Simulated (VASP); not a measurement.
# BeSn3 (I4/mmm) in VASP: notebook

Runs on BeSn3. Level: PBEsol. Tasks: single point.

Program: VASP 6.6.1. These are calculated values, not measurements. Logs are shortened: lines on timing, memory, paths and dates and some standing lists are left out, and cuts for length are marked.

### 1 The cell of the first run

It takes space group I4/mmm (No. 139, tetragonal). The conventional cell has a = 4.187 Å, b = 4.187 Å, c = 9.160 Å, α = 90.00°, β = 90.00°, γ = 90.00°. Within 3.9 Å of Be (site symmetry 4/mmm) lie 12 Sn at 2.96 to 3.10 Å. Within 3.9 Å of Sn (site symmetry 4/mmm) lie 4 Be at 2.96 Å and 8 Sn at 3.10 Å. Sn (site symmetry -4m2) has 8 Sn at 2.96 to 3.10 Å and 4 Be at 3.10 Å within 3.9 Å.

### 2 Single point, PBEsol (Mg replaced by Be, lengths x 0.952, strained)

File INCAR:

```
SYSTEM = BeSn3
PREC     = Accurate       ! precision mode
ENCUT    = 520            ! plane-wave cutoff, eV
EDIFF    = 1E-6           ! SCF threshold, eV
ISMEAR   = 0              ! smearing method
SIGMA    = 0.1            ! smearing width, eV
LREAL    = .False.        ! projectors in reciprocal space
LASPH    = .True.         ! aspherical terms in the spheres
NELM     = 100            ! most SCF steps
ALGO     = Normal         ! electronic algorithm
ISIF     = 2              ! what is computed and relaxed
LWAVE    = .False.        ! write WAVECAR
LCHARG   = .True.         ! write CHGCAR
GGA      = PS             ! functional
LELF     = .True.         ! ELF
LVHAR    = .True.       
NBANDS   = 30             ! bands
```

File KPOINTS:

```
regular mesh
0
Gamma
  14 14 14
  0 0 0
```

File POSCAR:

```
BeSn3
1.0
   -2.0936448319      2.0936448319      4.5802289872
    2.0936448319     -2.0936448319      4.5802289872
    2.0936448319      2.0936448319     -4.5802289872
Be Sn
1 3
Direct
    0.0000000000      0.0000000000      0.0000000000
    0.5000000000      0.5000000000      0.0000000000
    0.2500000000      0.7500000000      0.5000000000
    0.7500000000      0.2500000000      0.5000000000
```

Potentials or basis: VASP PAW PBE potentials, release 64 (Be, Sn_d).

The run is started by

```console
$ cat potpaw_PBE.64/Be/POTCAR potpaw_PBE.64/Sn_d/POTCAR > POTCAR
$ mpirun -np 1 vasp_std > vasp.out
```

OUTCAR:

```text
SYSTEM = BeSn3
   PREC = Accurate
   ENCUT = 520
   EDIFF = 1E-6
   ISMEAR = 0
   LREAL = .False.
   LASPH = .True.
   NELM = 100
   ISIF = 2
   GGA = PS

 ion  position               nearest neighbor table
   1  0.000  0.000  0.000-   2 2.96   2 2.96   2 2.96   2 2.96
   2  0.500  0.500  0.000-   1 2.96   1 2.96   1 2.96   1 2.96   4 3.10   3 3.10   4 3.10   4 3.10
                             3 3.10   3 3.10   4 3.10   3 3.10
   3  0.250  0.750  0.500-   4 2.96   4 2.96   4 2.96   4 2.96   2 3.10   2 3.10   2 3.10   2 3.10

   4  0.750  0.250  0.500-   3 2.96   3 2.96   3 2.96   3 2.96   2 3.10   2 3.10   2 3.10   2 3.10

  LATTYP: Found a body centered tetragonal cell.
 ALAT       =     4.1872896638
 C/A-ratio  =     2.1876819398

  Lattice vectors:

 A1 = (  -2.0936448319,   2.0936448319,   4.5802289872)
 A2 = (   2.0936448319,  -2.0936448319,   4.5802289872)
 A3 = (   2.0936448319,   2.0936448319,  -4.5802289872)

Analysis of symmetry for initial positions (statically):
=====================================================================
 Subroutine PRICEL returns:
 Original cell was already a primitive cell.

 Routine SETGRP: Setting up the symmetry group for a
 body centered tetragonal supercell.

 Subroutine GETGRP returns: Found 16 space group operations
 (whereof 16 operations were pure point group operations)
 out of a pool of 16 trial point group operations.

The static configuration has the point symmetry D_4h.

Analysis of symmetry for dynamics (positions and initial velocities):
=====================================================================
 Subroutine PRICEL returns:
 Original cell was already a primitive cell.

 Routine SETGRP: Setting up the symmetry group for a
 body centered tetragonal supercell.

 Subroutine GETGRP returns: Found 16 space group operations
 (whereof 16 operations were pure point group operations)
 out of a pool of 16 trial point group operations.

The dynamic configuration has the point symmetry D_4h.

 Subroutine INISYM returns: Found 16 space group operations
 (whereof 16 operations are pure point group operations),
 and found     1 'primitive' translations

----------------------------------------------------------------------------------------

                                     Primitive cell

  volume of cell :      80.3070

  direct lattice vectors                    reciprocal lattice vectors
    -2.093644832  2.093644832  4.580228987     0.000000000  0.238817966  0.109164848
     2.093644832 -2.093644832  4.580228987     0.238817966  0.000000000  0.109164848
     2.093644832  2.093644832 -4.580228987     0.238817966  0.238817966  0.000000000

  length of vectors
     5.453915560  5.453915560  5.453915560     0.262585195  0.262585195  0.337739606

  position of ions in fractional coordinates (direct lattice)
     0.000000000  0.000000000  0.000000000
     0.500000000  0.500000000  0.000000000
     0.250000000  0.750000000  0.500000000
     0.750000000  0.250000000  0.500000000

  ion indices of the primitive-cell ions
   primitive index   ion index
                 1           1
                 2           2
                 3           3
                 4           4

----------------------------------------------------------------------------------------

 KPOINTS: regular mesh

Automatic generation of k-mesh.
 Grid dimensions read from file:
 generate k-points for:   14   14   14

 Generating k-lattice:

  Cartesian coordinates                     Fractional coordinates (reciprocal lattice)
     0.000000000  0.017058426  0.007797489     0.071428571  0.000000000  0.000000000
     0.017058426  0.000000000  0.007797489     0.000000000  0.071428571  0.000000000
     0.017058426  0.017058426  0.000000000     0.000000000  0.000000000  0.071428571

  Length of vectors
     0.018756085  0.018756085  0.024124258

  Shift w.r.t. Gamma in fractional coordinates (k-lattice)
     0.000000000  0.000000000  0.000000000

 Subroutine IBZKPT returns following result:
 ===========================================

 Found    244 irreducible k-points:

 Following reciprocal coordinates:
            Coordinates               Weight
  0.000000  0.000000  0.000000      1.000000
  0.071429  0.000000  0.000000      8.000000
  0.142857 -0.000000  0.000000      8.000000
  0.214286 -0.000000  0.000000      8.000000
  0.285714 -0.000000  0.000000      8.000000
  0.357143 -0.000000  0.000000      8.000000
[... 16 lines left out ...]
  0.214286  0.142857  0.000000     16.000000
  0.285714  0.142857  0.000000     16.000000
 [... further k-points ...]
   k-points           NKPTS =    244   k-points in BZ     NKDIM =    244   number of bands    NBANDS=     30
   number of dos      NEDOS =    301   number of ions     NIONS =      4
   total plane-waves  NPLWV =  74088
   dimension x,y,z NGX =    42 NGY =   42 NGZ =   42
   dimension x,y,z NGXF=    84 NGYF=   84 NGZF=   84
   ions per type =               1   3
   NGX,Y,Z   is equivalent  to a cutoff of  12.80, 12.80, 12.80 a.u.
   NGXF,Y,Z  is equivalent  to a cutoff of  25.60, 25.60, 25.60 a.u.
 SYSTEM =  BeSn3
   PREC   = accura    normal or accurate (medium, high low for compatibility)
   ISTART =      0    job   : 0-new  1-cont  2-samecut
   ICHARG =      2    charge: 1-file 2-atom 10-const
   ISPIN  =      1    spin polarized calculation?
   LNONCOLLINEAR =      F non collinear calculations
   LSORBIT =      F    spin-orbit coupling
   LASPH  =      T    aspherical Exc in radial PAW
   ENCUT  =  520.0 eV  38.22 Ry    6.18 a.u.  10.14 10.14 10.14*2*pi/ulx,y,z
   NELM   =    100;   NELMIN=  2; NELMDL= -5     # of ELM steps
   EDIFF  = 0.1E-05   stopping-criterion for ELM
   LREAL  =      F    real-space projection
[... 7 lines left out ...]
   TEBEG  =    0.0;   TEEND  =   0.0 temperature during run
   PSTRESS=    0.0 pullay stress
   NELECT =      44.0000    total number of electrons
   NUPDOWN=      -1.0000    fix difference up-down
   EMIN   =  10.00;   EMAX   =-10.00  energy-range for DOS
   EFERMI =   0.00;   METHOD = LEGACY
   ISMEAR =     0;   SIGMA  =   0.10  broadening in eV -4-tet -1-fermi 0-gaus
   EFERMI_NEDOS =   21; number of points for ismear=-14 and -15
   IALGO  =     38    algorithm
   IMIX   =      4    mixing-type and parameters
     AMIX     =   0.40;   BMIX     =  1.00
     AMIX_MAG =   1.60;   BMIX_MAG =  1.00
  volume/ion in A,a.u.               =      20.08       135.48
  Fermi-wavevector in a.u.,A,eV,Ry     =   1.339599  2.531474 24.415984  1.794524
  Thomas-Fermi vector in A             =   2.467978
   LORBIT       =      0    0 simple, 1 ext, 2 COOP (PROOUT), +10 PAW based schemes
   GGA     = PS    functional components
   LHFCALC =     F    Hartree Fock is set to
   AEXX    =    0.0000 exact exchange contribution
   IVDW    =     0    specifies the selected vdW correction
   LEPSILON=     F    determine dielectric tensor
   LRPA    =     F    only Hartree local field effects (RPA)
 non-spin polarized calculation
 Gauss-broadening in eV      SIGMA  =   0.10
  energy-cutoff  :      520.00
  volume of cell :       80.31
 maximum number of plane-waves:      2178
 NGX is ok and might be reduce to    42
   NGX = 21   NGY = 21   NGZ = 21

 number of electron      44.0000001 magnetization

 Free energy of the ion-electron system (eV)
  ---------------------------------------------------
  ext. energy  EPLUGINS =         0.00000000
  ---------------------------------------------------
  free energy    TOTEN  =       -14.72978685 eV

  energy without entropy =      -14.72097364  energy(sigma->0) =      -14.72538024

 E-fermi :   9.5051     XC(G=0): -11.0478

 val. band max:        9.5048074644   @ k =  -0.4286   0.1429  -0.0000
 cond. band min:       9.5092219271   @ k =   0.0000   0.0000   0.0000
 fundamental gap:      0.0044144627
 Fermi energy:         9.5050670296

 k-point     1 :       0.0000    0.0000    0.0000
  band No.  band energies     occupation
      1     -12.4581      2.00000
      2     -12.2725      2.00000
      3     -12.2526      2.00000
      4     -12.1538      2.00000
      5     -12.1538      2.00000
      6     -12.1337      2.00000
[... 22 lines left out ...]
     29      17.4658      0.00000
     30      18.2255      0.00000

 k-point     2 :       0.0714    0.0000    0.0000
  band No.  band energies     occupation
      1     -12.4501      2.00000
      2     -12.2704      2.00000
      3     -12.2473      2.00000
      4     -12.1632      2.00000
      5     -12.1631      2.00000
      6     -12.1248      2.00000
[... 22 lines left out ...]
     29      17.8416      0.00000
     30      18.4759      0.00000

 k-point     3 :       0.1429   -0.0000    0.0000
  band No.  band energies     occupation
      1     -12.4263      2.00000
      2     -12.2639      2.00000
      3     -12.2328      2.00000
      4     -12.1779      2.00000
      5     -12.1718      2.00000
      6     -12.1113      2.00000
[... 22 lines left out ...]
     29      18.1338      0.00000
     30      18.2075      0.00000

 k-point     4 :       0.2143   -0.0000    0.0000
  band No.  band energies     occupation
      1     -12.3878      2.00000
      2     -12.2540      2.00000
      3     -12.2113      2.00000
      4     -12.1919      2.00000
      5     -12.1704      2.00000
      6     -12.0988      2.00000
[... 22 lines left out ...]
     29      17.1186      0.00000
     30      17.1591      0.00000

 k-point     5 :       0.2857   -0.0000    0.0000
  band No.  band energies     occupation
      1     -12.3363      2.00000
      2     -12.2423      2.00000
      3     -12.2034      2.00000
      4     -12.1855      2.00000
      5     -12.1565      2.00000
      6     -12.0884      2.00000
[... 22 lines left out ...]
     29      15.9264      0.00000
     30      16.0490      0.00000
[... 526 lines left out ...]
     29      17.8162      0.00000
     30      18.5699      0.00000

 k-point    22 :       0.1429    0.1429    0.0000
  band No.  band energies     occupation
      1     -12.4034      2.00000
      2     -12.2662      2.00000
      3     -12.2086      2.00000
      4     -12.1959      2.00000
      5     -12.1877      2.00000
      6     -12.1034      2.00000
[... 22 lines left out ...]
     29      15.7670      0.00000
     30      18.0493      0.00000

 k-point    23 :       0.2143    0.1429    0.0000
  band No.  band energies     occupation
      1     -12.3760      2.00000
      2     -12.2624      2.00000
      3     -12.2036      2.00000
      4     -12.1871      2.00000
      5     -12.1729      2.00000
      6     -12.1072      2.00000
[... 22 lines left out ...]
     29      14.4886      0.00000
     30      17.4075      0.00000

 k-point    24 :       0.2857    0.1429    0.0000
  band No.  band energies     occupation
      1     -12.3391      2.00000
      2     -12.2556      2.00000
      3     -12.2021      2.00000
      4     -12.1730      2.00000
      5     -12.1407      2.00000
      6     -12.1129      2.00000
[... 22 lines left out ...]
     29      13.8848      0.00000
     30      17.1542      0.00000

 [... further k-points ...]

------------------------ aborting loop because EDIFF is reached ----------------------------------------

  FORCE on cell =-STRESS in cart. coord.  units (eV):
  Direction    XX          YY          ZZ          XY          YZ          ZX
  --------------------------------------------------------------------------------------
  -------------------------------------------------------------------------------------
  Total        5.0242899      5.0242899      4.5626956      0.0000000      0.0000000      0.0000000
  in kB      100.2379264    100.2379264     91.0288134      0.0000000      0.0000000      0.0000000
  external PRESSURE =      97.1682221 kB  Pullay stress =       0.0000000 kB

 VOLUME and BASIS-vectors are now :
 -----------------------------------------------------------------------------
  energy-cutoff  :      520.00
  volume of cell :       80.31
      direct lattice vectors                 reciprocal lattice vectors
    -2.093644832  2.093644832  4.580228987     0.000000000  0.238817966  0.109164848
     2.093644832 -2.093644832  4.580228987     0.238817966  0.000000000  0.109164848
     2.093644832  2.093644832 -4.580228987     0.238817966  0.238817966  0.000000000

 POSITION                                       TOTAL-FORCE (eV/Angst)
 -----------------------------------------------------------------------------------
      0.00000      0.00000      0.00000        -0.000000     -0.000000      0.000000
      0.00000      0.00000      4.58023        -0.000000     -0.000000      0.000000
      2.09364      0.00000      2.29011        -0.000000      0.000000      0.000000
      0.00000      2.09364      2.29011         0.000000     -0.000000     -0.000000
 -----------------------------------------------------------------------------------
    total drift:                               -0.000000      0.000000      0.000000

  FREE ENERGIE OF THE ION-ELECTRON SYSTEM (eV)
  ---------------------------------------------------
  free  energy   TOTEN  =       -14.7297868504 eV

  energy  without entropy=      -14.7209736370  energy(sigma->0) =      -14.72538024
```

Wall time 6.6 min (1 thread of AMD EPYC 9R45 (Zen 5), shared host); peak memory 0.56 GiB.

Results:

```
Free energy            : -14.7298 eV
Pressure               : 9.7 GPa
Band gap on the k mesh : zero (bands 22 and 23 overlap by 4.56 eV)
```

Levels at points of the mesh, in eV from the Fermi level:
```tsv
k point	band 20	band 21	band 22	band 23	band 24	band 25
(0.00, 0.00, 0.00)	-2.18	-2.18	-1.08	-1.08	0.00	0.50
(0.50, 0.00, 0.00)	-0.99	-0.38	-0.36	0.10	2.12	2.22
(0.50, 0.50, 0.00)	-5.02	-4.27	-0.22	-0.02	0.35	0.39
(0.50, 0.50, 0.50)	-3.48	-1.33	2.42	2.42	2.89	3.15
```

Caveat: the cell differs from its parent crystal (Mg replaced by Be, lengths x 0.952, strained); the cell stands under pressure; the PAW data sets were made with another functional, which shifts forces and pressure a little; spin-orbit coupling is left out, which moves the levels of the heavy elements.

### 3 Single point, PBEsol (Mg replaced by Be, lengths x 0.952, strained)

File INCAR:

```
ALGO = Normal ; EDIFF = 1E-6
ENCUT = 520 ; GGA = PS
ISIF = 2 ; ISMEAR = 0
LASPH = T ; LCHARG = T
LELF = T ; LREAL = F
LVHAR = T ; LWAVE = F
NBANDS = 30 ; NELM = 100
PREC = Accurate ; SIGMA = 0.1
```

File KPOINTS:

```
k-points
0
Gamma
  6 6 6
```

POSCAR is that of step 2.

Potentials or basis: VASP PAW PBE potentials, release 64 (Be, Sn_d).

The run is started by

```console
$ cat potpaw_PBE.64/Be/POTCAR potpaw_PBE.64/Sn_d/POTCAR > POTCAR
$ mpirun -np 1 vasp_std > vasp.out
```

Run time: 53 s. Hardware: 1 thread of AMD EPYC 9R45 (Zen 5), shared host; peak memory 0.25 GiB.

Results (log left out):

| Item | Value |
| --- | --- |
| Free energy | -14.7553 eV |
| Pressure | 9.5 GPa |
| Band gap on the k mesh | zero (bands 22 and 23 overlap by 4.28 eV) |

Stress tensor (GPa, compression positive):
```
10.14  0.00  0.00
 0.00 10.14  0.00
 0.00  0.00  8.31
```

Levels at points of the mesh, in eV from the Fermi level:
| k point | band 19 | band 20 | band 21 | band 22 | band 23 | band 24 | band 25 | band 26 |
| --- | --- | --- | --- | --- | --- | --- | --- | --- |
| (0.00, 0.00, 0.00) | -3.02 | -2.27 | -2.27 | -1.14 | -1.14 | -0.06 | 0.42 | 0.42 |
| (0.50, 0.00, 0.00) | -4.99 | -1.07 | -0.46 | -0.44 | 0.02 | 2.05 | 2.15 | 2.98 |
| (0.50, 0.50, 0.00) | -5.92 | -5.08 | -4.35 | -0.28 | -0.10 | 0.28 | 0.31 | 6.26 |
| (0.50, 0.50, 0.50) | -3.83 | -3.57 | -1.40 | 2.35 | 2.35 | 2.82 | 3.07 | 4.11 |

Caveat: the cell differs from its parent crystal (Mg replaced by Be, lengths x 0.952, strained); the cell stands under pressure; the PAW data sets were made with another functional, which shifts forces and pressure a little; spin-orbit coupling is left out, which moves the levels of the heavy elements.

The gap in the log of VASP goes by the Fermi energy; the results here count the filled bands.